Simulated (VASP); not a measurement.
# TeO2 (P4_12_12) in VASP: single point with r2SCAN

Aim: the single point of TeO2 with r2SCAN.

Program: VASP 6.6.1. These are calculated values, not measurements. Logs are shortened: lines on timing, memory, paths and dates and some standing lists are left out, and cuts for length are marked.

### Step 1. The cell of the first run

The structure is tetragonal, space group P4_12_12 (No. 92). Conventional cell: a = 4.796 Å, b = 4.796 Å, c = 7.625 Å, α = 90.00°, β = 90.00°, γ = 90.00°. Te (site symmetry 2) has 4 O at 1.92 to 2.09 Å within 2.5 Å. Within 2.5 Å of O (site symmetry 1) lie 2 Te at 1.92 to 2.09 Å.

### Step 2. Single point, r2SCAN

File POSCAR:

```
TeO2
1.0
    4.7955976500      0.0000000000      0.0000000000
    0.0000000000      4.7955976500      0.0000000000
    0.0000000000      0.0000000000      7.6253602300
Te O
4 8
Direct
    0.0200000000      0.0200000000      0.0000000000
    0.4800000000      0.5200000000      0.2500000000
    0.9800000000      0.9800000000      0.5000000000
    0.5200000000      0.4800000000      0.7500000000
    0.1420000000      0.2680000000      0.1820000000
    0.2320000000      0.6420000000      0.4320000000
    0.8580000000      0.7320000000      0.6820000000
    0.7680000000      0.3580000000      0.9320000000
    0.6420000000      0.2320000000      0.5680000000
    0.7320000000      0.8580000000      0.3180000000
    0.3580000000      0.7680000000      0.0680000000
    0.2680000000      0.1420000000      0.8180000000
```

File INCAR.step1:

```
PREC = Accurate
ENCUT = 520
ISMEAR = -5
SIGMA = 0.034
LREAL = False
LASPH = True
NELM = 100
NBANDS = 48
GGA = PE
ALGO = Normal
EDIFF = 1E-4
LWAVE = True
LCHARG = False
```

File INCAR.step2:

```
PREC = Accurate
ENCUT = 520
EDIFF = 1E-6
ISMEAR = 0
SIGMA = 0.034
LREAL = False
LASPH = True
NELM = 100
ALGO = Normal
ISIF = 2
LWAVE = False
LCHARG = False
METAGGA = R2SCAN
LMIXTAU = True
LORBIT = 10
NBANDS = 48
ISTART = 1
```

File KPOINTS:

```
Automatic mesh
0
Gamma
  6 6 4
```

Potentials or basis: VASP PAW PBE potentials, release 64 (Te, O).

Command:

```console
> cat potpaw_PBE.64/Te/POTCAR potpaw_PBE.64/O/POTCAR > POTCAR
> cp INCAR.step1 INCAR
> mpirun -np 1 vasp_std > vasp.out
> cp INCAR.step2 INCAR
> mpirun -np 1 vasp_std > vasp.out
```

OUTCAR:

```text
PREC = Accurate
   ENCUT = 520
   EDIFF = 1E-6
   ISMEAR = 0
   LREAL = False
   LASPH = True
   NELM = 100
   ISIF = 2
   METAGGA = R2SCAN
   LORBIT = 10
   ISTART = 1

 ion  position               nearest neighbor table
   1  0.020  0.020  0.000-   5 1.92  12 1.92  11 2.09   8 2.09
   2  0.480  0.520  0.250-   6 1.92  11 1.92  10 2.09   5 2.09
   3  0.980  0.980  0.500-   7 1.92  10 1.92   9 2.09   6 2.09
   4  0.520  0.480  0.750-   8 1.92   9 1.92   7 2.09  12 2.09
   5  0.142  0.268  0.182-   1 1.92   2 2.09
   6  0.232  0.642  0.432-   2 1.92   3 2.09
   7  0.858  0.732  0.682-   3 1.92   4 2.09
   8  0.768  0.358  0.932-   4 1.92   1 2.09
   9  0.642  0.232  0.568-   4 1.92   3 2.09
  10  0.732  0.858  0.318-   3 1.92   2 2.09
  11  0.358  0.768  0.068-   2 1.92   1 2.09
  12  0.268  0.142  0.818-   1 1.92   4 2.09

  LATTYP: Found a simple tetragonal cell.
 ALAT       =     4.7955976500
 C/A-ratio  =     1.5900750619

  Lattice vectors:

 A1 = (   4.7955976500,   0.0000000000,   0.0000000000)
 A2 = (   0.0000000000,   4.7955976500,   0.0000000000)
 A3 = (   0.0000000000,   0.0000000000,   7.6253602300)

Analysis of symmetry for initial positions (statically):
=====================================================================
 Subroutine PRICEL returns:
 Original cell was already a primitive cell.

 Routine SETGRP: Setting up the symmetry group for a
 simple tetragonal supercell.

 Subroutine GETGRP returns: Found  8 space group operations
 (whereof  2 operations were pure point group operations)
 out of a pool of 16 trial point group operations.

The static configuration has the point symmetry C_2 .
 The point group associated with its full space group is D_4 .

Analysis of symmetry for dynamics (positions and initial velocities):
=====================================================================
 Subroutine PRICEL returns:
 Original cell was already a primitive cell.

 Routine SETGRP: Setting up the symmetry group for a
 simple tetragonal supercell.

 Subroutine GETGRP returns: Found  8 space group operations
 (whereof  2 operations were pure point group operations)
 out of a pool of 16 trial point group operations.

The dynamic configuration has the point symmetry C_2 .
 The point group associated with its full space group is D_4 .

 Subroutine INISYM returns: Found  8 space group operations
 (whereof  2 operations are pure point group operations),
 and found     1 'primitive' translations

----------------------------------------------------------------------------------------

                                     Primitive cell

  volume of cell :     175.3662

  direct lattice vectors                    reciprocal lattice vectors
     4.795597650  0.000000000  0.000000000     0.208524583  0.000000000  0.000000000
     0.000000000  4.795597650  0.000000000     0.000000000  0.208524583  0.000000000
     0.000000000  0.000000000  7.625360230     0.000000000  0.000000000  0.131141345

  length of vectors
     4.795597650  4.795597650  7.625360230     0.208524583  0.208524583  0.131141345

  position of ions in fractional coordinates (direct lattice)
     0.020000000  0.020000000  0.000000000
     0.480000000  0.520000000  0.250000000
     0.980000000  0.980000000  0.500000000
     0.520000000  0.480000000  0.750000000
     0.142000000  0.268000000  0.182000000
     0.232000000  0.642000000  0.432000000
     0.858000000  0.732000000  0.682000000
     0.768000000  0.358000000  0.932000000
     0.642000000  0.232000000  0.568000000
     0.732000000  0.858000000  0.318000000
     0.358000000  0.768000000  0.068000000
     0.268000000  0.142000000  0.818000000

  ion indices of the primitive-cell ions
   primitive index   ion index
                 1           1
                 2           2
                 3           3
                 4           4
                 5           5
                 6           6
                 7           7
                 8           8
                 9           9
                10          10
                11          11
                12          12

----------------------------------------------------------------------------------------

 KPOINTS: Automatic mesh

Automatic generation of k-mesh.
 Grid dimensions read from file:
 generate k-points for:    6    6    4

 Generating k-lattice:

  Cartesian coordinates                     Fractional coordinates (reciprocal lattice)
     0.034754097  0.000000000  0.000000000     0.166666667  0.000000000  0.000000000
     0.000000000  0.034754097  0.000000000     0.000000000  0.166666667  0.000000000
     0.000000000  0.000000000  0.032785336     0.000000000  0.000000000  0.250000000

  Length of vectors
     0.034754097  0.034754097  0.032785336

  Shift w.r.t. Gamma in fractional coordinates (k-lattice)
     0.000000000  0.000000000  0.000000000

 Subroutine IBZKPT returns following result:
 ===========================================

 Found     30 irreducible k-points:

 Following reciprocal coordinates:
            Coordinates               Weight
  0.000000  0.000000  0.000000      1.000000
  0.166667  0.000000  0.000000      4.000000
  0.333333  0.000000  0.000000      4.000000
  0.500000  0.000000  0.000000      2.000000
  0.166667  0.166667  0.000000      4.000000
  0.333333  0.166667  0.000000      8.000000
[... 16 lines left out ...]
  0.333333  0.000000  0.500000      4.000000
  0.500000  0.000000  0.500000      2.000000
 [... further k-points ...]
   k-points           NKPTS =     30   k-points in BZ     NKDIM =     30   number of bands    NBANDS=     48
   number of dos      NEDOS =    301   number of ions     NIONS =     12
   total plane-waves  NPLWV =  77760
   dimension x,y,z NGX =    36 NGY =   36 NGZ =   60
   dimension x,y,z NGXF=    72 NGYF=   72 NGZF=  120
   ions per type =               4   8
   NGX,Y,Z   is equivalent  to a cutoff of  12.48, 12.48, 13.08 a.u.
   NGXF,Y,Z  is equivalent  to a cutoff of  24.96, 24.96, 26.16 a.u.
 SYSTEM =  unknown system
   PREC   = accura    normal or accurate (medium, high low for compatibility)
   ISTART =      1    job   : 0-new  1-cont  2-samecut
   ICHARG =      0    charge: 1-file 2-atom 10-const
   ISPIN  =      1    spin polarized calculation?
   LNONCOLLINEAR =      F non collinear calculations
   LSORBIT =      F    spin-orbit coupling
   LASPH  =      T    aspherical Exc in radial PAW
   ENCUT  =  520.0 eV  38.22 Ry    6.18 a.u.   8.92  8.92 14.18*2*pi/ulx,y,z
   NELM   =    100;   NELMIN=  2; NELMDL=  0     # of ELM steps
   EDIFF  = 0.1E-05   stopping-criterion for ELM
   LREAL  =      F    real-space projection
   EDIFFG = 0.1E-04   stopping-criterion for IOM
   NSW    =      0    number of steps for IOM
   IBRION =     -1    ionic relax: 0-MD 1-quasi-New 2-CG
   NFREE  =      0    steps in history (QN), initial steepest desc. (CG)
   ISIF   =      2    stress and relaxation
   ISYM   =      2    0-nonsym 1-usesym 2-fastsym
   POTIM  = 0.5000    time-step for ionic-motion
   TEBEG  =    0.0;   TEEND  =   0.0 temperature during run
   PSTRESS=    0.0 pullay stress
   NELECT =      72.0000    total number of electrons
   NUPDOWN=      -1.0000    fix difference up-down
   EMIN   =  10.00;   EMAX   =-10.00  energy-range for DOS
   EFERMI =   0.00;   METHOD = LEGACY
   ISMEAR =     0;   SIGMA  =   0.03  broadening in eV -4-tet -1-fermi 0-gaus
   EFERMI_NEDOS =   21; number of points for ismear=-14 and -15
   IALGO  =     38    algorithm
   IMIX   =      4    mixing-type and parameters
     AMIX     =   0.40;   BMIX     =  1.00
     AMIX_MAG =   1.60;   BMIX_MAG =  1.00
  volume/ion in A,a.u.               =      14.61        98.62
  Fermi-wavevector in a.u.,A,eV,Ry     =   1.216757  2.299337 20.143380  1.480497
  Thomas-Fermi vector in A             =   2.352100
   LORBIT       =     10    0 simple, 1 ext, 2 COOP (PROOUT), +10 PAW based schemes
   METAGGA = R2SCAN    functional components
   LHFCALC =     F    Hartree Fock is set to
   AEXX    =    0.0000 exact exchange contribution
   IVDW    =     0    specifies the selected vdW correction
   LEPSILON=     F    determine dielectric tensor
   LRPA    =     F    only Hartree local field effects (RPA)
 non-spin polarized calculation
 Gauss-broadening in eV      SIGMA  =   0.03
  energy-cutoff  :      520.00
  volume of cell :      175.37
 maximum number of plane-waves:      4784
 NGX is ok and might be reduce to    36
   NGX = 17   NGY = 17   NGZ = 29

 number of electron      72.0000014 magnetization

 Free energy of the ion-electron system (eV)
  ---------------------------------------------------
  ext. energy  EPLUGINS =         0.00000000
  ---------------------------------------------------
  free energy    TOTEN  =      -162.41532380 eV

  energy without entropy =     -162.41532380  energy(sigma->0) =     -162.41532380

 E-fermi :   4.7636     XC(G=0): -10.6635

 val. band max:        4.6083809483   @ k =   0.3333   0.0000   0.0000
 cond. band min:       7.9379168806   @ k =   0.3333   0.3333   0.0000
 fundamental gap:      3.3295359323
 Fermi energy:         4.7636261738

 k-point     1 :       0.0000    0.0000    0.0000
  band No.  band energies     occupation
      1     -16.2170      2.00000
      2     -15.1305      2.00000
      3     -15.1305      2.00000
      4     -13.8678      2.00000
      5     -13.7433      2.00000
      6     -13.7155      2.00000
[... 40 lines left out ...]
     47      12.8533      0.00000
     48      13.1666      0.00000

 k-point     2 :       0.1667    0.0000    0.0000
  band No.  band energies     occupation
      1     -16.1376      2.00000
      2     -15.1655      2.00000
      3     -15.0563      2.00000
      4     -14.0054      2.00000
      5     -13.8771      2.00000
      6     -13.8475      2.00000
[... 40 lines left out ...]
     47      12.7831      0.00000
     48      12.9749      0.00000

 k-point     3 :       0.3333    0.0000    0.0000
  band No.  band energies     occupation
      1     -15.9151      2.00000
      2     -15.3166      2.00000
      3     -14.8476      2.00000
      4     -14.2520      2.00000
      5     -14.0439      2.00000
      6     -14.0125      2.00000
[... 1060 lines left out ...]
     47      12.4095      0.00000
     48      12.4095      0.00000

 k-point    24 :       0.5000    0.0000    0.5000
  band No.  band energies     occupation
      1     -15.5608      2.00000
      2     -15.5608      2.00000
      3     -14.7510      2.00000
      4     -14.7510      2.00000
      5     -13.8115      2.00000
      6     -13.8115      2.00000
[... 40 lines left out ...]
     47      12.2545      0.00000
     48      12.2545      0.00000

 [... further k-points ...]

------------------------ aborting loop because EDIFF is reached ----------------------------------------

  FORCE on cell =-STRESS in cart. coord.  units (eV):
  Direction    XX          YY          ZZ          XY          YZ          ZX
  --------------------------------------------------------------------------------------
  -------------------------------------------------------------------------------------
  Total       -1.6448338     -1.6448338     -2.7525422      0.0000000      0.0000000      0.0000000
  in kB      -15.0275007    -15.0275007    -25.1477268      0.0000000      0.0000000      0.0000000
  external PRESSURE =     -18.4009094 kB  Pullay stress =       0.0000000 kB

 VOLUME and BASIS-vectors are now :
 -----------------------------------------------------------------------------
  energy-cutoff  :      520.00
  volume of cell :      175.37
      direct lattice vectors                 reciprocal lattice vectors
     4.795597650  0.000000000  0.000000000     0.208524583  0.000000000  0.000000000
     0.000000000  4.795597650  0.000000000     0.000000000  0.208524583  0.000000000
     0.000000000  0.000000000  7.625360230     0.000000000  0.000000000  0.131141345

 POSITION                                       TOTAL-FORCE (eV/Angst)
 -----------------------------------------------------------------------------------
      0.09591      0.09591      0.00000         0.821445      0.821445     -0.000000
      2.30189      2.49371      1.90634        -0.821445      0.821445     -0.000000
      4.69969      4.69969      3.81268        -0.821445     -0.821445     -0.000000
      2.49371      2.30189      5.71902         0.821445     -0.821445     -0.000000
      0.68097      1.28522      1.38782        -0.495325     -0.628751     -0.180847
      1.11258      3.07877      3.29416         0.628751     -0.495325     -0.180847
      4.11462      3.51038      5.20050         0.495325      0.628751     -0.180847
      3.68302      1.71682      7.10684        -0.628751      0.495325     -0.180847
      3.07877      1.11258      4.33120        -0.495325      0.628751      0.180847
      3.51038      4.11462      2.42486         0.628751      0.495325      0.180847
      1.71682      3.68302      0.51852         0.495325     -0.628751      0.180847
      1.28522      0.68097      6.23754        -0.628751     -0.495325      0.180847
 -----------------------------------------------------------------------------------
    total drift:                               -0.000001      0.000001      0.000000

  FREE ENERGIE OF THE ION-ELECTRON SYSTEM (eV)
  ---------------------------------------------------
  free  energy   TOTEN  =      -162.4153238002 eV

  energy  without entropy=     -162.4153238002  energy(sigma->0) =     -162.41532380

 total charge

# of ion       s       p       d       tot
------------------------------------------
    1        1.451   1.418   0.250   3.118
    2        1.451   1.418   0.250   3.118
    3        1.451   1.418   0.250   3.118
    4        1.451   1.418   0.250   3.118
    5        1.582   3.485   0.000   5.068
    6        1.582   3.485   0.000   5.068
    7        1.582   3.485   0.000   5.068
    8        1.582   3.485   0.000   5.068
    9        1.582   3.485   0.000   5.068
   10        1.582   3.485   0.000   5.068
   11        1.582   3.485   0.000   5.068
   12        1.582   3.485   0.000   5.068
--------------------------------------------------
tot         18.462  33.554   0.999  53.015
```

It took 16 min on 1 thread of Intel Xeon Platinum 8259CL at 2.50GHz (Skylake/Cascade Lake), shared host; peak memory 0.41 GiB.

Results:

```yaml
Free_energy: -162.4153 eV
Pressure: -1.8 GPa
Largest_force: 1.162 eV/Å
Band_gap_on_the_k_mesh: 3.33 eV (least direct gap 3.36 eV)
Valence_electrons_inside_the_program's_atomic_spheres: Te 3.12; O 5.07
```

Forces on the atoms (eV/Å):
```
Te   0.821  0.821  0.000
Te  -0.821  0.821  0.000
Te  -0.821 -0.821  0.000
Te   0.821 -0.821  0.000
O   -0.495 -0.629 -0.181
O    0.629 -0.495 -0.181
O    0.495  0.629 -0.181
O   -0.629  0.495 -0.181
O   -0.495  0.629  0.181
O    0.629  0.495  0.181
O    0.495 -0.629  0.181
O   -0.629 -0.495  0.181
```

Caveat: the PAW data sets were made with another functional, which shifts forces and pressure a little; spin-orbit coupling is left out, which moves the levels of the heavy elements. A k mesh can miss the band edges.
